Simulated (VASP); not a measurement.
# BaHCl (P4/nmm) in VASP: single point with r2SCAN

Aim: the single point of BaHCl with r2SCAN.

All numbers are computed with VASP 6.6.1; they aren't measurements. Logs are shortened: lines on timing, memory, paths and dates and some standing lists are left out, and cuts for length are marked.

## 1. The cell of the first run

The structure is tetragonal, space group P4/nmm (No. 129). The conventional cell has a = 4.342 Å, b = 4.342 Å, c = 7.152 Å, α = 90.00°, β = 90.00°, γ = 90.00°. Within 4.2 Å of Cl (site symmetry 4mm) lie 6 Ba at 3.17 to 3.98 Å and 4 H at 3.30 Å and 4 Cl at 3.77 Å. Within 3.5 Å of Ba (site symmetry 4mm) lie 4 H at 2.64 Å and 5 Cl at 3.17 to 3.23 Å. H (site symmetry -4m2) has 4 Ba at 2.64 Å and 4 H at 3.07 Å and 4 Cl at 3.30 Å within 3.5 Å.

## 2. Single point, r2SCAN

POSCAR

```
BaHCl
1.0
    4.3415376400      0.0000000000      0.0000000000
    0.0000000000      4.3415376400      0.0000000000
    0.0000000000      0.0000000000      7.1515815800
Cl Ba H
2 2 2
Direct
    0.2500000000      0.2500000000      0.6526000000
    0.7500000000      0.7500000000      0.3474000000
    0.2500000000      0.2500000000      0.2091000000
    0.7500000000      0.7500000000      0.7909000000
    0.7500000000      0.2500000000      0.0000000000
    0.2500000000      0.7500000000      0.0000000000
```

INCAR.step1

```
PREC = Accurate
ENCUT = 520
ISMEAR = -1
SIGMA = 0.1
LREAL = F
LASPH = T
NELM = 100
NBANDS = 27
GGA = PE
ALGO = Normal
EDIFF = 1E-4
LWAVE = T
LCHARG = F
```

INCAR.step2

```
PREC = Accurate
ENCUT = 520
EDIFF = 1E-7
ISMEAR = -1
SIGMA = 0.1
LREAL = F
LASPH = T
NELM = 100
ALGO = Normal
ISIF = 2
LWAVE = F
LCHARG = T
METAGGA = R2SCAN
LMIXTAU = T
LELF = T
LVHAR = T
NBANDS = 27
ISTART = 1
```

KPOINTS

```
regular mesh
0
Gamma
  6 6 4
```

Potentials or basis: VASP PAW PBE potentials, release 64 (Cl, Ba_sv, H).

On the command line:

```console
> cat potpaw_PBE.64/Cl/POTCAR potpaw_PBE.64/Ba_sv/POTCAR potpaw_PBE.64/H/POTCAR > POTCAR
> cp INCAR.step1 INCAR
> mpirun -np 1 vasp_std > vasp.out
> cp INCAR.step2 INCAR
> mpirun -np 1 vasp_std > vasp.out
```

OUTCAR:

```text
PREC = Accurate
   ENCUT = 520
   EDIFF = 1E-7
   ISMEAR = -1
   LREAL = F
   LASPH = T
   NELM = 100
   ISIF = 2
   METAGGA = R2SCAN
   ISTART = 1

 ion  position               nearest neighbor table
   1  0.250  0.250  0.653-   3 3.17   4 3.23   4 3.23   4 3.23   4 3.23
   2  0.750  0.750  0.347-   4 3.17   3 3.23   3 3.23   3 3.23   3 3.23
   3  0.250  0.250  0.209-   5 2.64   6 2.64   6 2.64   5 2.64   1 3.17   2 3.23   2 3.23   2 3.23
                             2 3.23   4 4.29   4 4.29   4 4.29   4 4.29
   4  0.750  0.750  0.791-   5 2.64   6 2.64   5 2.64   6 2.64   2 3.17   1 3.23   1 3.23   1 3.23
                             1 3.23   3 4.29   3 4.29   3 4.29   3 4.29
   5  0.750  0.250  0.000-   3 2.64   4 2.64   4 2.64   3 2.64
   6  0.250  0.750  0.000-   3 2.64   4 2.64   3 2.64   4 2.64

  LATTYP: Found a simple tetragonal cell.
 ALAT       =     4.3415376400
 C/A-ratio  =     1.6472462461

  Lattice vectors:

 A1 = (   4.3415376400,   0.0000000000,   0.0000000000)
 A2 = (   0.0000000000,   4.3415376400,   0.0000000000)
 A3 = (   0.0000000000,   0.0000000000,   7.1515815800)

Analysis of symmetry for initial positions (statically):
=====================================================================
 Subroutine PRICEL returns:
 Original cell was already a primitive cell.

 Routine SETGRP: Setting up the symmetry group for a
 simple tetragonal supercell.

 Subroutine GETGRP returns: Found 16 space group operations
 (whereof  4 operations were pure point group operations)
 out of a pool of 16 trial point group operations.

The static configuration has the point symmetry C_2h.
 The point group associated with its full space group is D_4h.

Analysis of symmetry for dynamics (positions and initial velocities):
=====================================================================
 Subroutine PRICEL returns:
 Original cell was already a primitive cell.

 Routine SETGRP: Setting up the symmetry group for a
 simple tetragonal supercell.

 Subroutine GETGRP returns: Found 16 space group operations
 (whereof  4 operations were pure point group operations)
 out of a pool of 16 trial point group operations.

The dynamic configuration has the point symmetry C_2h.
 The point group associated with its full space group is D_4h.

 Subroutine INISYM returns: Found 16 space group operations
 (whereof  4 operations are pure point group operations),
 and found     1 'primitive' translations

----------------------------------------------------------------------------------------

                                     Primitive cell

  volume of cell :     134.7998

  direct lattice vectors                    reciprocal lattice vectors
     4.341537640  0.000000000  0.000000000     0.230333141  0.000000000  0.000000000
     0.000000000  4.341537640  0.000000000     0.000000000  0.230333141  0.000000000
     0.000000000  0.000000000  7.151581580     0.000000000  0.000000000  0.139829210

  length of vectors
     4.341537640  4.341537640  7.151581580     0.230333141  0.230333141  0.139829210

  position of ions in fractional coordinates (direct lattice)
     0.250000000  0.250000000  0.652600000
     0.750000000  0.750000000  0.347400000
     0.250000000  0.250000000  0.209100000
     0.750000000  0.750000000  0.790900000
     0.750000000  0.250000000  0.000000000
     0.250000000  0.750000000  0.000000000

  ion indices of the primitive-cell ions
   primitive index   ion index
                 1           1
                 2           2
                 3           3
                 4           4
                 5           5
                 6           6

----------------------------------------------------------------------------------------

 KPOINTS: regular mesh

Automatic generation of k-mesh.
 Grid dimensions read from file:
 generate k-points for:    6    6    4

 Generating k-lattice:

  Cartesian coordinates                     Fractional coordinates (reciprocal lattice)
     0.038388857  0.000000000  0.000000000     0.166666667  0.000000000  0.000000000
     0.000000000  0.038388857  0.000000000     0.000000000  0.166666667  0.000000000
     0.000000000  0.000000000  0.034957302     0.000000000  0.000000000  0.250000000

  Length of vectors
     0.038388857  0.038388857  0.034957302

  Shift w.r.t. Gamma in fractional coordinates (k-lattice)
     0.000000000  0.000000000  0.000000000

 Subroutine IBZKPT returns following result:
 ===========================================

 Found     30 irreducible k-points:

 Following reciprocal coordinates:
            Coordinates               Weight
  0.000000  0.000000  0.000000      1.000000
  0.166667  0.000000  0.000000      4.000000
  0.333333  0.000000  0.000000      4.000000
  0.500000  0.000000  0.000000      2.000000
  0.166667  0.166667  0.000000      4.000000
  0.333333  0.166667  0.000000      8.000000
[... 16 lines left out ...]
  0.333333  0.000000  0.500000      4.000000
  0.500000  0.000000  0.500000      2.000000
 [... further k-points ...]
   k-points           NKPTS =     30   k-points in BZ     NKDIM =     30   number of bands    NBANDS=     27
   number of dos      NEDOS =    301   number of ions     NIONS =      6
   total plane-waves  NPLWV =  55296
   dimension x,y,z NGX =    32 NGY =   32 NGZ =   54
   dimension x,y,z NGXF=    64 NGYF=   64 NGZF=  108
   ions per type =               2   2   2
   NGX,Y,Z   is equivalent  to a cutoff of  12.25, 12.25, 12.55 a.u.
   NGXF,Y,Z  is equivalent  to a cutoff of  24.51, 24.51, 25.11 a.u.
 SYSTEM =  unknown system
   PREC   = accura    normal or accurate (medium, high low for compatibility)
   ISTART =      1    job   : 0-new  1-cont  2-samecut
   ICHARG =      0    charge: 1-file 2-atom 10-const
   ISPIN  =      1    spin polarized calculation?
   LNONCOLLINEAR =      F non collinear calculations
   LSORBIT =      F    spin-orbit coupling
   LASPH  =      T    aspherical Exc in radial PAW
   ENCUT  =  520.0 eV  38.22 Ry    6.18 a.u.   8.07  8.07 13.30*2*pi/ulx,y,z
   NELM   =    100;   NELMIN=  2; NELMDL=  0     # of ELM steps
   EDIFF  = 0.1E-06   stopping-criterion for ELM
   LREAL  =      F    real-space projection
   EDIFFG = 0.1E-05   stopping-criterion for IOM
   NSW    =      0    number of steps for IOM
   IBRION =     -1    ionic relax: 0-MD 1-quasi-New 2-CG
   NFREE  =      0    steps in history (QN), initial steepest desc. (CG)
   ISIF   =      2    stress and relaxation
   ISYM   =      2    0-nonsym 1-usesym 2-fastsym
   POTIM  = 0.5000    time-step for ionic-motion
   TEBEG  =    0.0;   TEEND  =   0.0 temperature during run
   PSTRESS=    0.0 pullay stress
   NELECT =      36.0000    total number of electrons
   NUPDOWN=      -1.0000    fix difference up-down
   EMIN   =  10.00;   EMAX   =-10.00  energy-range for DOS
   EFERMI =   0.00;   METHOD = LEGACY
   ISMEAR =    -1;   SIGMA  =   0.10  broadening in eV -4-tet -1-fermi 0-gaus
   EFERMI_NEDOS =   21; number of points for ismear=-14 and -15
   IALGO  =     38    algorithm
   IMIX   =      4    mixing-type and parameters
     AMIX     =   0.40;   BMIX     =  1.00
     AMIX_MAG =   1.60;   BMIX_MAG =  1.00
  volume/ion in A,a.u.               =      22.47       151.61
  Fermi-wavevector in a.u.,A,eV,Ry     =   1.054256  1.992254 15.122262  1.111455
  Thomas-Fermi vector in A             =   2.189409
   LORBIT       =      0    0 simple, 1 ext, 2 COOP (PROOUT), +10 PAW based schemes
   METAGGA = R2SCAN    functional components
   LHFCALC =     F    Hartree Fock is set to
   AEXX    =    0.0000 exact exchange contribution
   IVDW    =     0    specifies the selected vdW correction
   LEPSILON=     F    determine dielectric tensor
   LRPA    =     F    only Hartree local field effects (RPA)
 non-spin polarized calculation
  energy-cutoff  :      520.00
  volume of cell :      134.80
 maximum number of plane-waves:      3664
   NGX = 17   NGY = 17   NGZ = 27

 number of electron      36.0000004 magnetization

 Free energy of the ion-electron system (eV)
  ---------------------------------------------------
  ext. energy  EPLUGINS =         0.00000000
  ---------------------------------------------------
  free energy    TOTEN  =       -82.77277567 eV

  energy without entropy =      -82.77277566  energy(sigma->0) =      -82.77277566

 E-fermi :   2.7935     XC(G=0):  -9.2336

 val. band max:        0.8201840457   @ k =   0.0000   0.0000   0.5000
 cond. band min:       4.4834453330   @ k =   0.0000   0.0000   0.5000
 fundamental gap:      3.6632612873
 Fermi energy:         2.7934603359

 k-point     1 :       0.0000    0.0000    0.0000
  band No.  band energies     occupation
      1     -25.6771      2.00000
      2     -25.6141      2.00000
      3     -14.1853      2.00000
      4     -13.8292      2.00000
      5     -10.6314      2.00000
      6     -10.4284      2.00000
[... 19 lines left out ...]
     26       8.1992      0.00000
     27       8.3467      0.00000

 k-point     2 :       0.1667    0.0000    0.0000
  band No.  band energies     occupation
      1     -25.6662      2.00000
      2     -25.6115      2.00000
      3     -14.1849      2.00000
      4     -13.8856      2.00000
      5     -10.7234      2.00000
      6     -10.4510      2.00000
[... 19 lines left out ...]
     26       7.9275      0.00000
     27       8.5069      0.00000

 k-point     3 :       0.3333    0.0000    0.0000
  band No.  band energies     occupation
      1     -25.6412      2.00000
      2     -25.6095      2.00000
      3     -14.1743      2.00000
      4     -14.0120      2.00000
      5     -10.7894      2.00000
      6     -10.5624      2.00000
[... 19 lines left out ...]
     26       8.4057      0.00000
     27       8.8561      0.00000

 k-point     4 :       0.5000    0.0000    0.0000
  band No.  band energies     occupation
      1     -25.6185      2.00000
      2     -25.6185      2.00000
      3     -14.1231      2.00000
      4     -14.1231      2.00000
      5     -10.7148      2.00000
      6     -10.7148      2.00000
[... 19 lines left out ...]
     26       8.8397      0.00000
     27       9.2348      0.00000
[... 516 lines left out ...]
      4     -13.8837      2.00000
      5     -10.6915      2.00000
      6     -10.4287      2.00000
[... 19 lines left out ...]
     26       8.5047      0.00000
     27       8.6412      0.00000

 k-point    23 :       0.3333    0.0000    0.5000
  band No.  band energies     occupation
      1     -25.6362      2.00000
      2     -25.6143      2.00000
      3     -14.2069      2.00000
      4     -14.0211      2.00000
      5     -10.6098      2.00000
      6     -10.4443      2.00000
[... 19 lines left out ...]
     26       8.7302      0.00000
     27       8.7768      0.00000

 k-point    24 :       0.5000    0.0000    0.5000
  band No.  band energies     occupation
      1     -25.6184      2.00000
      2     -25.6184      2.00000
      3     -14.1469      2.00000
      4     -14.1469      2.00000
      5     -10.4444      2.00000
      6     -10.4444      2.00000
[... 19 lines left out ...]
     26       8.2464      0.00000
     27       8.9472      0.00000

 [... further k-points ...]
[... 5 lines left out ...]
  --------------------------------------------------------------------------------------
  -------------------------------------------------------------------------------------
  Total        1.7510213      1.7510213      1.6622340      0.0000000      0.0000000      0.0000000
  in kB       20.8119496     20.8119496     19.7566592      0.0000000      0.0000000      0.0000000
  external PRESSURE =      20.4601862 kB  Pullay stress =       0.0000000 kB

 VOLUME and BASIS-vectors are now :
 -----------------------------------------------------------------------------
  energy-cutoff  :      520.00
  volume of cell :      134.80
      direct lattice vectors                 reciprocal lattice vectors
     4.341537640  0.000000000  0.000000000     0.230333141  0.000000000  0.000000000
     0.000000000  4.341537640  0.000000000     0.000000000  0.230333141  0.000000000
     0.000000000  0.000000000  7.151581580     0.000000000  0.000000000  0.139829210

 POSITION                                       TOTAL-FORCE (eV/Angst)
 -----------------------------------------------------------------------------------
      1.08538      1.08538      4.66712        -0.000000      0.000000      0.021549
      3.25615      3.25615      2.48446        -0.000000      0.000000     -0.021549
      1.08538      1.08538      1.49540         0.000000     -0.000000     -0.050734
      3.25615      3.25615      5.65619        -0.000000     -0.000000      0.050734
      3.25615      1.08538      0.00000        -0.000000      0.000000     -0.000000
      1.08538      3.25615      0.00000        -0.000000      0.000000     -0.000000
 -----------------------------------------------------------------------------------
    total drift:                                0.000000     -0.000000     -0.000000

  FREE ENERGIE OF THE ION-ELECTRON SYSTEM (eV)
  ---------------------------------------------------
  free  energy   TOTEN  =       -82.7727756660 eV

  energy  without entropy=      -82.7727756629  energy(sigma->0) =      -82.77277566
```

Wall time 9.7 min (1 thread of Oxide Virtual Turin-like, shared host); peak memory 0.26 GiB.

Results:

* Free energy: -82.7728 eV
* Pressure: 2.0 GPa
* Largest force: 0.051 eV/Å
* Band gap on the k mesh: 3.66 eV, direct

Forces on the atoms (eV/Å):
```
Cl   0.000  0.000  0.022
Cl   0.000  0.000 -0.022
Ba   0.000  0.000 -0.051
Ba   0.000  0.000  0.051
H    0.000  0.000  0.000
H    0.000  0.000  0.000
```

Stress tensor (GPa, compression positive):
```
2.08 0.00 0.00
0.00 2.08 0.00
0.00 0.00 1.98
```

Levels at points of the mesh, in eV from the valence-band top:
```
           k point  band 16  band 17  band 18  band 19  band 20  band 21
(0.00, 0.00, 0.00)    -1.97    -0.83    -0.50     4.24     4.97     5.52
(0.50, 0.00, 0.00)    -2.28    -0.36    -0.36     5.30     5.30     5.69
(0.50, 0.50, 0.00)    -2.07    -0.38    -0.38     4.89     4.89     7.81
(0.00, 0.00, 0.50)    -1.95    -0.47     0.00     3.66     5.02     5.77
(0.50, 0.00, 0.50)    -2.34    -0.18    -0.18     5.46     5.46     6.32
(0.50, 0.50, 0.50)    -2.05    -0.38    -0.38     5.91     5.91     6.86
```

Caveat: the PAW data sets were made with another functional, which shifts forces and pressure a little; spin-orbit coupling is left out, which moves the levels of the heavy elements.
